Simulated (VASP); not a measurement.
Set up this calculation in VASP 6.6.1, as the native input.

* Task: relaxation of cell and atoms
* Functional: r2SCAN
* Potentials or basis: VASP PAW PBE potentials, release 64 (Nb_sv, Al)
* Cutoff: 600 eV
* k mesh: 8 × 8 × 8
* Occupations: fermi-dirac, width 0.05 eV
* Spin: no spin polarisation
* Ladder: gaps
* Further INCAR settings: ALGO = Normal; EDIFF = 1e-06; IBRION = 2; EDIFFG = -0.01; NSW = 60; ISIF = 3

The structure of NbAl3 lies in POSCAR:

```
NbAl3
1.0
   -1.9169829227      1.9169829227      4.2924503537
    1.9169829227     -1.9169829227      4.2924503537
    1.9169829227      1.9169829227     -4.2924503537
Nb Al
1 3
Direct
    0.0000000000      0.0000000000      0.0000000000
    0.2500000000      0.7500000000      0.5000000000
    0.7500000000      0.2500000000      0.5000000000
    0.5000000000      0.5000000000      0.0000000000
```

The cell comes from a database or a generator and needn't be the stable form of this composition.

These files were run (other wordings do the same):

INCAR

```
SYSTEM = NbAl3
ALGO = Normal ; EDIFF = 1E-6
EDIFFG = -0.01 ; ENCUT = 600
IBRION = 2 ; ISIF = 3
ISMEAR = -1 ; KPAR = 2
LASPH = .TRUE. ; LCHARG = .FALSE.
LMIXTAU = .TRUE. ; LREAL = .FALSE.
LWAVE = .FALSE. ; METAGGA = R2SCAN
NELM = 80 ; NSW = 60
PREC = Accurate ; SIGMA = 0.05
```

KPOINTS

```
k-points
0
G
  8 8 8
  0 0 0
```

Potentials or basis: VASP PAW PBE potentials, release 64 (Nb_sv, Al).

Launch:

```bash
$ cat potpaw_PBE.64/Nb_sv/POTCAR potpaw_PBE.64/Al/POTCAR > POTCAR
$ mpirun -np 2 vasp_std > vasp.out
```

It gave:

- Relaxed volume: 15.72 Å³/atom
- Relaxed cell: a = 5.070 Å, b = 5.070 Å, c = 5.070 Å, α = 135.61°, β = 135.61°, γ = 64.58°
- Space group after relaxing (to 0.05 Å): I4/mmm (No. 139)
- Energy gained by relaxing: 0.1 meV/atom
- Ionic steps: 3
- Pressure after relaxing: 0.0 GPa
- Band gap on the k mesh: none (metal or under the smearing width)

Caveat: the PAW data sets were made with another functional, which shifts forces and pressure a little.

Wall time 7.1 min on 2 MPI ranks on AMD EPYC 9R14 (Zen 4), on a shared host, peak memory 0.29 GiB a rank.
